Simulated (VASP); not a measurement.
# AlRu5: accuracy against cost in the plane-wave cutoff and number of MPI ranks, part 4 of 4

How sensitive are energy, pressure and forces of AlRu5 to the plane-wave cutoff and number of MPI ranks? The atoms are off their equilibrium sites, so that forces can be compared too. The series runs use PBE, on a cell relaxed with PBE. The cell is invented: it takes the structure of COD entry 1523670, GdRh5 (space group 191 there), with all of its atoms replaced by other elements, volume scaled by an estimate. It may not be a known or stable phase.

VASP 6.6.1; PBE; plane waves and PAW (Ru_pv, Al); invented cell.

Still holding for the runs below: This run has no spin polarisation. Its electron count is odd, so without a moment it is a metal by construction. The k-mesh is coarse for a metal.

So far. Step 11 (Plane-wave cutoff: ENCUT = 480): Against the run before the energy moves by -1.58 meV an atom and the pressure by +0.99 GPa, after 16 cycles in 42 s.

**13. Number of MPI ranks: 1 ranks**

This step: PBE; plane waves and PAW (Ru_pv, Al); invented cell (VASP 6.6.1).

The same run on more MPI ranks shows how well it scales.

INCAR

```
SYSTEM = AlRu5
PREC = Accurate
ENCUT = 400
EDIFF = 1E-06
NELM = 100
ISMEAR = -1
SIGMA = 0.05
LREAL = .FALSE.
ALGO = Normal
GGA = PE
NBANDS = 45
LORBIT = 11
LWAVE = .FALSE.
LCHARG = .FALSE.
ISIF = 2
```

POSCAR

```
AlRu5
1.0
    4.8613576920      0.0000000000      0.0000000000
   -2.4306788460      4.2100593361      0.0000000000
    0.0000000000      0.0000000000      4.6201544114
Ru Al
5 1
Direct
    0.5107000000      0.0094370000      0.5007040000
    0.4937140000      0.4943010000      0.5033640000
    0.0068040000      0.4892570000      0.5023680000
    0.3230630000      0.6648340000     -0.0032180000
    0.6726080000      0.3288610000      0.0059230000
    0.0059290000      0.0018750000     -0.0023650000
```

KPOINTS

```
Automatic mesh
0
Gamma
5 5 5
0 0 0
```

Potentials, in the order of the species: Ru_pv and Al (PBE family, release 64).

Command:

```bash
> mpirun -np 1 vasp_std
```

The log of the run:

```text
[banner, memory and clock lines left out]
running    1 mpi-ranks, on    1 nodes
 distrk:  each k-point on    1 cores,    1 groups
 distr:  one band on    1 cores,    1 groups

 POSCAR found type information on POSCAR RuAl
 POSCAR found :  2 types and       6 ions
 LDA part: xc-table for (Slater+PW92), standard interpolation
 POSCAR, INCAR and KPOINTS ok, starting setup
 FFT: planning ... GRIDC
 FFT: planning ... GRID_SOFT
 FFT: planning ... GRID
 WAVECAR not read
 entering main loop
       N       E                     dE             d eps       ncg     rms          rms(c)
DAV:   1     0.754915013219E+03    0.75492E+03   -0.37999E+04  6102   0.139E+03
DAV:   2    -0.190312400605E+02   -0.77395E+03   -0.75008E+03  6014   0.474E+02
DAV:   3    -0.486128695742E+02   -0.29582E+02   -0.28211E+02  7010   0.885E+01
DAV:   4    -0.493381148739E+02   -0.72525E+00   -0.71621E+00  6431   0.112E+01
DAV:   5    -0.493542885656E+02   -0.16174E-01   -0.16163E-01  7214   0.174E+00    0.266E+01
DAV:   6    -0.470928628796E+02    0.22614E+01   -0.93185E+00  6325   0.186E+01    0.889E+00
DAV:   7    -0.475322932721E+02   -0.43943E+00   -0.52184E+00  6278   0.157E+01    0.937E+00
DAV:   8    -0.468178616592E+02    0.71443E+00   -0.39159E+00  6369   0.113E+01    0.307E+00
DAV:   9    -0.468232214995E+02   -0.53598E-02   -0.43741E-01  6347   0.437E+00    0.216E+00
DAV:  10    -0.467789595398E+02    0.44262E-01   -0.21481E-01  6233   0.334E+00    0.409E-01
DAV:  11    -0.467785478746E+02    0.41167E-03   -0.82652E-03  6440   0.643E-01    0.239E-01
DAV:  12    -0.467782421378E+02    0.30574E-03   -0.47532E-03  6588   0.567E-01    0.157E-01
DAV:  13    -0.467781814583E+02    0.60680E-04   -0.15605E-03  6266   0.281E-01    0.951E-02
DAV:  14    -0.467781095691E+02    0.71889E-04   -0.43132E-04  6414   0.177E-01    0.382E-02
DAV:  15    -0.467781114824E+02   -0.19133E-05   -0.29343E-05  6450   0.425E-02    0.916E-03
DAV:  16    -0.467781107301E+02    0.75229E-06   -0.16474E-06  3403   0.912E-03
   1 F= -.46778111E+02 E0= -.46739150E+02  d E =-.779217E-01
```

Wall time 2.8 min (1 MPI rank of AMD EPYC 7R43, shared host); peak memory 0.23 GiB.

From OUTCAR (step 13):

```text
   ENCUT  =  400.0 eV  29.40 Ry    5.42 a.u.   7.93  7.93  7.53*2*pi/ulx,y,z

   NELECT =      73.0000    total number of electrons

 E-fermi :  10.1029

 k-point     1 :       0.0000    0.0000    0.0000
  band No.  band energies     occupation
    ...
     31       8.0700      2.00000
     32       9.7162      1.99913
     33       9.7763      1.99709
     34       9.8864      1.97403
     35      10.1157      0.87266
     36      10.2696      0.06891
     37      10.4819      0.00102
     38      10.5448      0.00029
     39      10.5725      0.00017
     40      11.6102      0.00000
    ...

  Total        1.4422729      1.3621471     -0.6914453      0.4264610     -0.0017932      0.0452076
  in kB       24.4374417     23.0798149    -11.7156429      7.2258280     -0.0303839      0.7659837
  external PRESSURE =      11.9338713 kB  Pullay stress =       0.0000000 kB

 POSITION                                       TOTAL-FORCE (eV/Angst)
 -----------------------------------------------------------------------------------
      2.45976      0.03973      2.31333        -0.014924     -0.544213      0.041765
      1.19863      2.08104      2.32562         0.090409      0.057704     -0.029767
     -1.15615      2.05980      2.32102        -0.117327     -0.018795     -0.048777
     -0.04547      2.79899      4.60529         0.322233      0.301225      0.325766
      2.47043      1.38452      0.02737        -0.175616      0.316807     -0.262288
      0.02427      0.00789      4.60923        -0.104776     -0.112729     -0.026700
 -----------------------------------------------------------------------------------
    total drift:                                0.000057     -0.000764     -0.000919

  FREE ENERGIE OF THE ION-ELECTRON SYSTEM (eV)
  ---------------------------------------------------
  free  energy   TOTEN  =       -46.7781107301 eV

  energy  without entropy=      -46.7001889999  energy(sigma->0) =      -46.73914987

[... 5 parts as in an earlier step ...]

[... 11 further parts left out ...]
```

This step gave:

| Item | Value |
| --- | --- |
| pressure | 1.193 GPa |

The series starts at -7.7899 eV an atom and 1.19 GPa, after 16 cycles in 2.8 min.

**14. Number of MPI ranks: 2 ranks**

INCAR, as its differences from that of step 13:

```diff
@@ -14,2 +14,3 @@
 LCHARG = .FALSE.
+KPAR = 2
 ISIF = 2
```

POSCAR is that of step 13.

KPOINTS is that of step 13.

Command:

```bash
> mpirun -np 2 vasp_std
```

The log of the run:

```text
[banner, memory and clock lines left out]
running    2 mpi-ranks, on    1 nodes
[...]
LDA part: xc-table for (Slater+PW92), standard interpolation
 POSCAR, INCAR and KPOINTS ok, starting setup
[...]
entering main loop
       N       E                     dE             d eps       ncg     rms          rms(c)
[... 5 cycles as in an earlier step ...]
DAV:   6    -0.470928628794E+02    0.22614E+01   -0.93185E+00  6325   0.186E+01    0.889E+00
DAV:   7    -0.475322932715E+02   -0.43943E+00   -0.52184E+00  6278   0.157E+01    0.937E+00
DAV:   8    -0.468178616593E+02    0.71443E+00   -0.39159E+00  6369   0.113E+01    0.307E+00
DAV:   9    -0.468232215005E+02   -0.53598E-02   -0.43741E-01  6347   0.437E+00    0.216E+00
[...]
DAV:  14    -0.467781095684E+02    0.71890E-04   -0.43132E-04  6414   0.177E-01    0.382E-02
DAV:  15    -0.467781114820E+02   -0.19136E-05   -0.29343E-05  6450   0.425E-02    0.916E-03
DAV:  16    -0.467781107296E+02    0.75242E-06   -0.16474E-06  3403   0.912E-03
   1 F= -.46778111E+02 E0= -.46739150E+02  d E =-.779217E-01
```

Wall time 90 s (2 MPI ranks); peak memory 0.46 GiB; 3 min of CPU time.

OUTCAR, selected parts (step 14):

```text
  Total        1.4422729      1.3621471     -0.6914453      0.4264610     -0.0017933      0.0452076
  in kB       24.4374419     23.0798146    -11.7156426      7.2258275     -0.0303845      0.7659839
  external PRESSURE =      11.9338713 kB  Pullay stress =       0.0000000 kB

  FREE ENERGIE OF THE ION-ELECTRON SYSTEM (eV)
  ---------------------------------------------------
  free  energy   TOTEN  =       -46.7781107296 eV

  energy  without entropy=      -46.7001889994  energy(sigma->0) =      -46.73914986

[... 3 parts as in an earlier step ...]

[... 1 further part left out ...]
[key lines of the parts left out:]
E-fermi :  10.1029
```

Against the first of the series the energy stays within 0.01 meV an atom and the pressure within 0.01 GPa, after 16 cycles in 90 s.

**15. Number of MPI ranks: 4 ranks**

INCAR, as its differences from that of step 14:

```diff
@@ -14,3 +14,3 @@
 LCHARG = .FALSE.
-KPAR = 2
+KPAR = 4
 ISIF = 2
```

POSCAR is that of step 14.

KPOINTS is that of step 14.

Command:

```bash
> mpirun -np 4 vasp_std
```

The log of the run:

```text
[banner, memory and clock lines left out]
running    4 mpi-ranks, on    1 nodes
[...]
LDA part: xc-table for (Slater+PW92), standard interpolation
 POSCAR, INCAR and KPOINTS ok, starting setup
[...]
entering main loop
       N       E                     dE             d eps       ncg     rms          rms(c)
[... 6 cycles as in an earlier step ...]
DAV:   7    -0.475322932718E+02   -0.43943E+00   -0.52184E+00  6278   0.157E+01    0.937E+00
DAV:   8    -0.468178616584E+02    0.71443E+00   -0.39159E+00  6369   0.113E+01    0.307E+00
DAV:   9    -0.468232214991E+02   -0.53598E-02   -0.43741E-01  6347   0.437E+00    0.216E+00
DAV:  10    -0.467789595395E+02    0.44262E-01   -0.21481E-01  6233   0.334E+00    0.409E-01
[...]
DAV:  14    -0.467781095690E+02    0.71890E-04   -0.43132E-04  6414   0.177E-01    0.382E-02
DAV:  15    -0.467781114823E+02   -0.19132E-05   -0.29343E-05  6450   0.425E-02    0.916E-03
DAV:  16    -0.467781107313E+02    0.75100E-06   -0.16474E-06  3403   0.912E-03
   1 F= -.46778111E+02 E0= -.46739150E+02  d E =-.779217E-01
```

Run time: 46 s. Hardware: 4 MPI ranks; peak memory 0.96 GiB; 3 min of CPU time.

OUTCAR, selected parts (step 15):

```text
  Total        1.4422728      1.3621471     -0.6914453      0.4264610     -0.0017933      0.0452076
  in kB       24.4374410     23.0798146    -11.7156427      7.2258275     -0.0303844      0.7659836
  external PRESSURE =      11.9338709 kB  Pullay stress =       0.0000000 kB

  FREE ENERGIE OF THE ION-ELECTRON SYSTEM (eV)
  ---------------------------------------------------
  free  energy   TOTEN  =       -46.7781107313 eV

  energy  without entropy=      -46.7001890010  energy(sigma->0) =      -46.73914987

[... 3 parts as in an earlier step ...]

[... 1 further part left out ...]
[key lines of the parts left out:]
E-fermi :  10.1029
```

Against the first of the series the energy stays within 0.01 meV an atom and the pressure within 0.01 GPa, after 16 cycles in 46 s.

**16. Number of MPI ranks: 8 ranks**

INCAR, as its differences from that of step 15:

```diff
@@ -14,3 +14,3 @@
 LCHARG = .FALSE.
-KPAR = 4
+KPAR = 8
 ISIF = 2
```

POSCAR is that of step 15.

KPOINTS is that of step 15.

Command:

```bash
> mpirun -np 8 vasp_std
```

The log of the run:

```text
[... set-up lines as in an earlier step ...]
 entering main loop
       N       E                     dE             d eps       ncg     rms          rms(c)
[... 5 cycles as in an earlier step ...]
DAV:   6    -0.470928628792E+02    0.22614E+01   -0.93185E+00  6325   0.186E+01    0.889E+00
DAV:   7    -0.475322932711E+02   -0.43943E+00   -0.52184E+00  6278   0.157E+01    0.937E+00
[... 1 cycle as in an earlier step ...]
DAV:   9    -0.468232215002E+02   -0.53598E-02   -0.43741E-01  6347   0.437E+00    0.216E+00
[... 1 cycle as in an earlier step ...]
DAV:  11    -0.467785478742E+02    0.41167E-03   -0.82652E-03  6440   0.643E-01    0.239E-01
[... 1 cycle as in an earlier step ...]
DAV:  13    -0.467781814579E+02    0.60680E-04   -0.15605E-03  6266   0.281E-01    0.951E-02
[... 1 cycle as in an earlier step ...]
DAV:  15    -0.467781114831E+02   -0.19147E-05   -0.29343E-05  6450   0.425E-02    0.916E-03
DAV:  16    -0.467781107306E+02    0.75248E-06   -0.16474E-06  3403   0.912E-03
   1 F= -.46778111E+02 E0= -.46739150E+02  d E =-.779217E-01
```

Elapsed: 26 s, on 8 MPI ranks; peak memory 1.9 GiB.

OUTCAR, selected parts (step 16):

```text
  Total        1.4422729      1.3621471     -0.6914453      0.4264610     -0.0017933      0.0452076
  in kB       24.4374414     23.0798143    -11.7156430      7.2258280     -0.0303844      0.7659842
  external PRESSURE =      11.9338709 kB  Pullay stress =       0.0000000 kB

  FREE ENERGIE OF THE ION-ELECTRON SYSTEM (eV)
  ---------------------------------------------------
  free  energy   TOTEN  =       -46.7781107306 eV

  energy  without entropy=      -46.7001890004  energy(sigma->0) =      -46.73914987

[... 3 parts as in an earlier step ...]

[... 1 further part left out ...]
[key lines of the parts left out:]
E-fermi :  10.1029
```

Against the first of the series the energy stays within 0.01 meV an atom and the pressure within 0.01 GPa, after 16 cycles in 26 s.

**17. The number of MPI ranks series as a table**

This step: convergence of PBE results with the layout; plane waves and PAW; invented cell (VASP 6.6.1).

No new run; the numbers come from the runs before.

Differences are taken from the run with 1 ranks. Results of the series, by row:

| setting | status | energy less the reference (meV/atom) | pressure (GPa) | largest force difference (meV/Å) | SCF cycles | wall time (s) |
| --- | --- | --- | --- | --- | --- | --- |
| 1 ranks | converged | 0 | 1.193 | 0 | 16 | 170 |
| 2 ranks | converged | 1.67e-6 | 1.193 | 0 | 16 | 90 |
| 4 ranks | converged | 0 | 1.193 | 0 | 16 | 46 |
| 8 ranks | converged | 0 | 1.193 | 0 | 16 | 26 |

**18. Outcome**

* plane-wave cutoff from which the energy stays within 10 meV/atom of the reference: ENCUT = 280
* plane-wave cutoff from which the energy stays within 1 meV/atom of the reference: none before the reference itself
* plane-wave cutoff from which the pressure stays within 0.2 GPa of the reference: none before the reference itself
* spread of the pressure over the plane-wave cutoff: 713 GPa
* spread of the energy over the plane-wave cutoff: 6150 meV/atom
* wall time from fewest to most ranks: 2.8 min to 26 s

**Reading.** No run before the reference (ENCUT = 480) settles within 1 meV an atom of it; the nearest step is off by +1.6 meV an atom, -0.99 GPa, 0.5 meV/Å in forces. The pressure doesn't settle within 0.2 GPa before the reference. These cutoffs are 0.6 to 2 times the default of the data sets, about 240 eV; at the default the run is off by +19.8 meV an atom, -8.57 GPa, 10.0 meV/Å in forces, and at 1.3 times by -3.9 meV an atom, -0.77 GPa, 8.1 meV/Å in forces. Energy differences between like cells converge faster than these totals. On 8 ranks the run uses the cores at 82 % of the efficiency of 1. Differences are taken from the run with ENCUT = 480, which is itself not the exact limit. Going from 1 ranks to 8 ranks shortens the run by a factor of 6.5; on a shared host such times are rough. The runs at ENCUT = 140; ENCUT = 180; ENCUT = 220; ENCUT = 240 are over 30 meV an atom or 2 GPa off and describe the material poorly.

[Lines on the potential files, build, host, timing and source positions are cut from VASP's logs without a mark.]

[Logs are printed without paths, hosts, clocks, repeated set-up lines and the standing remarks that a program may print on its own settings, such as how far it seeks lower states.]

[Hosts, paths, dates, database ids (printed as entryN), source tags and the programs' standing remarks are cut or masked in the printed files.]

[A measured line is paired with the nearest computed mode of its activity, which favours agreement.]

[In band tables of VASP the shares of atoms and orbitals are scaled to a sum of 1 inside the atoms' spheres.]
